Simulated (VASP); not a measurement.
A run of VASP 6.6.1:

The input INCAR:

```
SYSTEM = Al7GaH24
PREC = Accurate
ENCUT = 520
EDIFF = 1E-6
ISMEAR = -1
SIGMA = 0.01
LREAL = Auto
LASPH = .TRUE.
NELM = 100
ALGO = Fast
ISIF = 2
LWAVE = .FALSE.
LCHARG = .TRUE.
GGA = PE
LELF = .TRUE.
LVHAR = .TRUE.
NBANDS = 51
```

The input KPOINTS:

```
Automatic mesh
0
G
  3 3 3
  0 0 0
```

Contents of POSCAR:

```
Al7GaH24
1.0
   -4.4308991506     -2.5581808173      3.9248000000
    4.4308991506     -2.5581808173      3.9248000000
    0.0000000000      5.1163616347      3.9248000000
Ga Al H
1 7 24
Direct
    0.0000000000      0.0000000000      0.0000000000
    0.5000000000      0.5000000000      0.0000000000
    0.5000000000      0.0000000000      0.5000000000
    0.0000000000      0.5000000000      0.5000000000
    0.5000000000      0.5000000000      0.5000000000
    0.0000000000      0.0000000000      0.5000000000
    0.0000000000      0.5000000000      0.0000000000
    0.5000000000      0.0000000000      0.0000000000
    0.4325307199      0.5666979072      0.7500658750
    0.9299054781      0.0693135715      0.7496609361
    0.9339265165      0.5710442352      0.2497761333
    0.4296097929      0.0667915694      0.2502723317
    0.7500658750      0.4325307199      0.5666979072
    0.2497761333      0.9339265165      0.5710442352
    0.2502723317      0.4296097929      0.0667915694
    0.7496609361      0.9299054781      0.0693135715
    0.5666979072      0.7500658750      0.4325307199
    0.0667915694      0.2502723317      0.4296097929
    0.0693135715      0.7496609361      0.9299054781
    0.5710442352      0.2497761333      0.9339265165
    0.5674692801      0.4333020928      0.2499341250
    0.0700945219      0.9306864285      0.2503390639
    0.0660734835      0.4289557648      0.7502238667
    0.5703902071      0.9332084306      0.7497276683
    0.2499341250      0.5674692801      0.4333020928
    0.7502238667      0.0660734835      0.4289557648
    0.7497276683      0.5703902071      0.9332084306
    0.2503390639      0.0700945219      0.9306864285
    0.4333020928      0.2499341250      0.5674692801
    0.9332084306      0.7497276683      0.5703902071
    0.9306864285      0.2503390639      0.0700945219
    0.4289557648      0.7502238667      0.0660734835
```

Potentials or basis: VASP PAW PBE potentials, release 64 (Ga_d, Al, H).

Run with:

```console
$ cat potpaw_PBE.64/Ga_d/POTCAR potpaw_PBE.64/Al/POTCAR potpaw_PBE.64/H/POTCAR > POTCAR
$ mpirun -np 1 vasp_std > vasp.out
```

Hardware: 1 thread of Intel(R) Xeon(R) Platinum 8488C (Sapphire Rapids), on a shared host.

Problem. Estimate the wall time of this run.

Solution. Wall time 120 s on 1 thread of Intel(R) Xeon(R) Platinum 8488C (Sapphire Rapids), with other jobs on the host, peak memory 0.34 GiB. Counts: scf iterations 16, k points 6.
